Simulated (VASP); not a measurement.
# LiFeAs (I4mm) in VASP: single point with PBEsol

Aim: the single point of LiFeAs with PBEsol.

Everything below comes from runs of VASP 6.6.1. Logs are shortened: lines on timing, memory, paths and dates and some standing lists are left out, and cuts for length are marked.

## (1) The cell of the first run

Symmetry: I4mm, No. 107, tetragonal system. Conventional cell: a = 2.940 Å, b = 2.940 Å, c = 8.515 Å, α = 90.00°, β = 90.00°, γ = 90.00°. Li (site symmetry 4mm) has 5 As at 2.39 to 3.08 Å and 5 Fe at 2.39 to 3.08 Å and 4 Li at 2.94 Å within 3.2 Å. Fe (site symmetry 4mm) has 5 As at 2.36 to 2.81 Å and 5 Li at 2.39 to 3.08 Å and 4 Fe at 2.94 Å within 3.1 Å. Within 3.1 Å of As (site symmetry 4mm) lie 5 Fe at 2.36 to 2.81 Å and 5 Li at 2.39 to 3.08 Å and 4 As at 2.94 Å.

## (2) Single point, PBEsol (strained)

Input file INCAR:

```
SYSTEM = LiFeAs
  PREC = Accurate
  ENCUT = 520
  EDIFF = 1E-7
  ISMEAR = 0
  SIGMA = 0.1
  LREAL = .FALSE.
  LASPH = .TRUE.
  NELM = 80
  ALGO = Fast
  ISIF = 2
  LWAVE = .FALSE.
  LCHARG = .FALSE.
  GGA = PS
  NBANDS = 15
```

Input file KPOINTS:

```
Automatic mesh
0
G
  20 20 20
  0 0 0
```

Input file POSCAR:

```
LiFeAs
1.0
   -1.4697551546      1.4697551546      4.2575175656
    1.4697551546     -1.4697551546      4.2575175656
    1.4697551546      1.4697551546     -4.2575175656
Li Fe As
1 1 1
Direct
    0.5351411860      0.5351411860      0.0000000000
    0.1739793699      0.1739793699      0.0000000000
    0.8965784440      0.8965784440      0.0000000000
```

Potentials or basis: VASP PAW PBE potentials, release 64 (Li_sv, Fe, As).

Started as:

```console
cat potpaw_PBE.64/Li_sv/POTCAR potpaw_PBE.64/Fe/POTCAR potpaw_PBE.64/As/POTCAR > POTCAR
mpirun -np 1 vasp_std > vasp.out
```

OUTCAR:

```text
SYSTEM = LiFeAs
   PREC = Accurate
   ENCUT = 520
   EDIFF = 1E-7
   ISMEAR = 0
   LREAL = .FALSE.
   LASPH = .TRUE.
   NELM = 80
   ISIF = 2
   GGA = PS

 ion  position               nearest neighbor table
   1  0.535  0.535  0.000-   3 2.39   3 2.39   3 2.39   3 2.39   2 2.39   2 2.39   2 2.39   2 2.39

   2  0.174  0.174  0.000-   3 2.36   1 2.39   1 2.39   1 2.39   1 2.39   3 2.81   3 2.81   3 2.81
                             3 2.81
   3  0.897  0.897  0.000-   2 2.36   1 2.39   1 2.39   1 2.39   1 2.39   2 2.81   2 2.81   2 2.81
                             2 2.81

  LATTYP: Found a body centered tetragonal cell.
 ALAT       =     2.9395103092
 C/A-ratio  =     2.8967529403

  Lattice vectors:

 A1 = (  -1.4697551546,   1.4697551546,   4.2575175656)
 A2 = (   1.4697551546,  -1.4697551546,   4.2575175656)
 A3 = (   1.4697551546,   1.4697551546,  -4.2575175656)

Analysis of symmetry for initial positions (statically):
=====================================================================
 Subroutine PRICEL returns:
 Original cell was already a primitive cell.

 Routine SETGRP: Setting up the symmetry group for a
 body centered tetragonal supercell.

 Subroutine GETGRP returns: Found  8 space group operations
 (whereof  8 operations were pure point group operations)
 out of a pool of 16 trial point group operations.

The static configuration has the point symmetry C_4v.

Analysis of symmetry for dynamics (positions and initial velocities):
=====================================================================
 Subroutine PRICEL returns:
 Original cell was already a primitive cell.

 Routine SETGRP: Setting up the symmetry group for a
 body centered tetragonal supercell.

 Subroutine GETGRP returns: Found  8 space group operations
 (whereof  8 operations were pure point group operations)
 out of a pool of 16 trial point group operations.

The dynamic configuration has the point symmetry C_4v.

 Subroutine INISYM returns: Found  8 space group operations
 (whereof  8 operations are pure point group operations),
 and found     1 'primitive' translations

----------------------------------------------------------------------------------------

                                     Primitive cell

  volume of cell :      36.7880

  direct lattice vectors                    reciprocal lattice vectors
    -1.469755155  1.469755155  4.257517566     0.000000000  0.340192717  0.117439328
     1.469755155 -1.469755155  4.257517566     0.340192717  0.000000000  0.117439328
     1.469755155  1.469755155 -4.257517566     0.340192717  0.340192717  0.000000000
[... 100 lines left out ...]
   EFERMI =   0.00;   METHOD = LEGACY
   ISMEAR =     0;   SIGMA  =   0.10  broadening in eV -4-tet -1-fermi 0-gaus
   EFERMI_NEDOS =   21; number of points for ismear=-14 and -15
   IALGO  =     68    algorithm
   IMIX   =      4    mixing-type and parameters
     AMIX     =   0.40;   BMIX     =  1.00
     AMIX_MAG =   1.60;   BMIX_MAG =  1.00
  volume/ion in A,a.u.               =      12.26        82.75
  Fermi-wavevector in a.u.,A,eV,Ry     =   1.240355  2.343931 20.932300  1.538481
  Thomas-Fermi vector in A             =   2.374799
   LORBIT       =      0    0 simple, 1 ext, 2 COOP (PROOUT), +10 PAW based schemes
   GGA     = PS    functional components
   LHFCALC =     F    Hartree Fock is set to
   AEXX    =    0.0000 exact exchange contribution
   IVDW    =     0    specifies the selected vdW correction
   LEPSILON=     F    determine dielectric tensor
   LRPA    =     F    only Hartree local field effects (RPA)
 non-spin polarized calculation
 RMM-DIIS sequential band-by-band and
 Gauss-broadening in eV      SIGMA  =   0.10
  energy-cutoff  :      520.00
  volume of cell :       36.79
 maximum number of plane-waves:      1024
   NGX = 17   NGY = 17   NGZ = 17

 number of electron      15.9999999 magnetization

 Free energy of the ion-electron system (eV)
  ---------------------------------------------------
  ext. energy  EPLUGINS =         0.00000000
  ---------------------------------------------------
  free energy    TOTEN  =       -15.08217039 eV

  energy without entropy =      -15.07260394  energy(sigma->0) =      -15.07738716

 E-fermi :   6.1279     XC(G=0): -11.5440

 val. band max:        6.1270031603   @ k =  -0.2500  -0.4000   0.2500
 cond. band min:       6.1279083011   @ k =   0.4500   0.4000   0.0000
 fundamental gap:      0.0009051408
 Fermi energy:         6.1278939218

 k-point     1 :       0.0000    0.0000    0.0000
  band No.  band energies     occupation
      1     -38.4620      2.00000
      2      -7.6273      2.00000
      3       1.5582      2.00000
      4       3.7250      2.00000
      5       4.5407      2.00000
      6       5.1125      2.00000
      7       5.1125      2.00000
      8       6.3134      0.00871
      9       7.0845      0.00000
     10       9.3481      0.00000
     11       9.3481      0.00000
     12      13.3201      0.00000
     13      13.9304      0.00000
     14      15.0817      0.00000
[... 401 lines left out ...]
      2      -6.0484      2.00000
      3       0.9943      2.00000
      4       2.0247      2.00000
      5       4.3262      2.00000
      6       5.0627      2.00000
      7       5.5599      2.00000
      8       5.7399      2.00000
      9       6.6316      0.00000
     10       8.2788      0.00000
     11       9.7397      0.00000
     12      10.6666      0.00000
     13      15.8301      0.00000
     14      16.7193      0.00000
     15      17.2051      0.00000

 [... further k-points ...]

------------------------ aborting loop because EDIFF is reached ----------------------------------------

  FORCE on cell =-STRESS in cart. coord.  units (eV):
  Direction    XX          YY          ZZ          XY          YZ          ZX
  --------------------------------------------------------------------------------------
  -------------------------------------------------------------------------------------
  Total        1.6271970      1.6271970     -5.7315701      0.0000000      0.0000000      0.0000000
  in kB       70.8670394     70.8670394   -249.6190752      0.0000000      0.0000000      0.0000000
  external PRESSURE =     -35.9616655 kB  Pullay stress =       0.0000000 kB

 VOLUME and BASIS-vectors are now :
 -----------------------------------------------------------------------------
  energy-cutoff  :      520.00
  volume of cell :       36.79
      direct lattice vectors                 reciprocal lattice vectors
    -1.469755155  1.469755155  4.257517566     0.000000000  0.340192717  0.117439328
     1.469755155 -1.469755155  4.257517566     0.340192717  0.000000000  0.117439328
     1.469755155  1.469755155 -4.257517566     0.340192717  0.340192717  0.000000000

 POSITION                                       TOTAL-FORCE (eV/Angst)
 -----------------------------------------------------------------------------------
      0.00000      0.00000      4.55675        -0.000000     -0.000000      0.373170
      0.00000      0.00000      1.48144        -0.000000     -0.000000      2.335662
      0.00000      0.00000      7.63440         0.000000      0.000000     -2.708832
 -----------------------------------------------------------------------------------
    total drift:                               -0.000001     -0.000001     -0.000349

  FREE ENERGIE OF THE ION-ELECTRON SYSTEM (eV)
  ---------------------------------------------------
  free  energy   TOTEN  =       -15.0821703902 eV

  energy  without entropy=      -15.0726039372  energy(sigma->0) =      -15.07738716
```

OSZICAR:

```text
N       E                     dE             d eps       ncg     rms          rms(c)
DAV:   1     0.650233370929E+02    0.65023E+02   -0.67718E+03 19230   0.114E+03
DAV:   2    -0.107834394562E+02   -0.75807E+02   -0.68661E+02 20091   0.228E+02
DAV:   3    -0.173700419288E+02   -0.65866E+01   -0.63454E+01 36664   0.544E+01
[... 15 lines left out ...]
RMM:  19    -0.150821696616E+02   -0.59822E-06   -0.53744E-06 30117   0.983E-03    0.474E-04
RMM:  20    -0.150821699978E+02   -0.33617E-06   -0.31795E-06 27121   0.727E-03    0.389E-04
RMM:  21    -0.150821701947E+02   -0.19692E-06   -0.19939E-06 25105   0.584E-03    0.454E-04
RMM:  22    -0.150821703121E+02   -0.11742E-06   -0.12850E-06 22717   0.472E-03    0.366E-04
RMM:  23    -0.150821703902E+02   -0.78094E-07   -0.89836E-07 22090   0.398E-03
   1 F= -.15082170E+02 E0= -.15077387E+02  d E =-.956645E-02
```

stdout:

```text
POSCAR found type information on POSCAR LiFeAs
 POSCAR found :  3 types and       3 ions
 scaLAPACK will be used
 -----------------------------------------------------------------------------
[... 67 lines left out ...]
 num prob WARNING in EDDRMM: call to ZHEGV failed, returncode =   8  4     10
 num prob WARNING in EDDRMM: call to ZHEGV failed, returncode =   6  3     11
 num prob WARNING in EDDRMM: call to ZHEGV failed, returncode =   6  3     12
WARNING in EDDRMM: call to ZHEGV failed, returncode =   6  3      7
 num prob  num prob  num prob  num prob WARNING in EDDRMM: call to ZHEGV failed, returncode =   6  3     10
 num prob WARNING in EDDRMM: call to ZHEGV failed, returncode =   8  4      8
 num prob  num prob RMM:  23    -0.150821703902E+02   -0.78094E-07   -0.89836E-07 22090   0.398E-03
```

Run time: 7.5 min. Hardware: 1 thread of Intel Xeon 6975P-C (Granite Rapids), shared host; peak memory 0.57 GiB.

Results:

| Quantity | Value |
| --- | --- |
| Free energy | -15.0822 eV |
| Largest force | 2.709 eV/Å |
| Band gap on the k mesh | zero (bands 8 and 9 overlap by 0.64 eV) |

Forces on the atoms (eV/Å):
```
Li   0.000  0.000  0.373
Fe   0.000  0.000  2.336
As   0.000  0.000 -2.709
```

Levels at points of the mesh, in eV from the Fermi level:
```
           k point  band 6  band 7  band 8  band 9  band 10  band 11
(0.00, 0.00, 0.00)   -1.02   -1.02    0.19    0.96     3.22     3.22
(0.50, 0.00, 0.00)   -1.01   -0.60   -0.32    0.42     2.28     4.33
(0.50, 0.50, 0.00)   -1.60   -0.76    0.39    0.61     1.37     1.60
(0.50, 0.50, 0.50)   -0.41   -0.41    0.19    1.71     1.71     5.62
```

Caveat: the cell differs from its parent crystal (strained); the cutoff is under 1.25 times the usual one of these potentials, so pressure, stress and relaxed cells hold a basis-set (Pulay) error; the PAW data sets were made with another functional, which shifts forces and pressure a little; the run has no spin polarisation. Spin polarisation is off, so any magnetic state and its effect on volume and gap are missing.
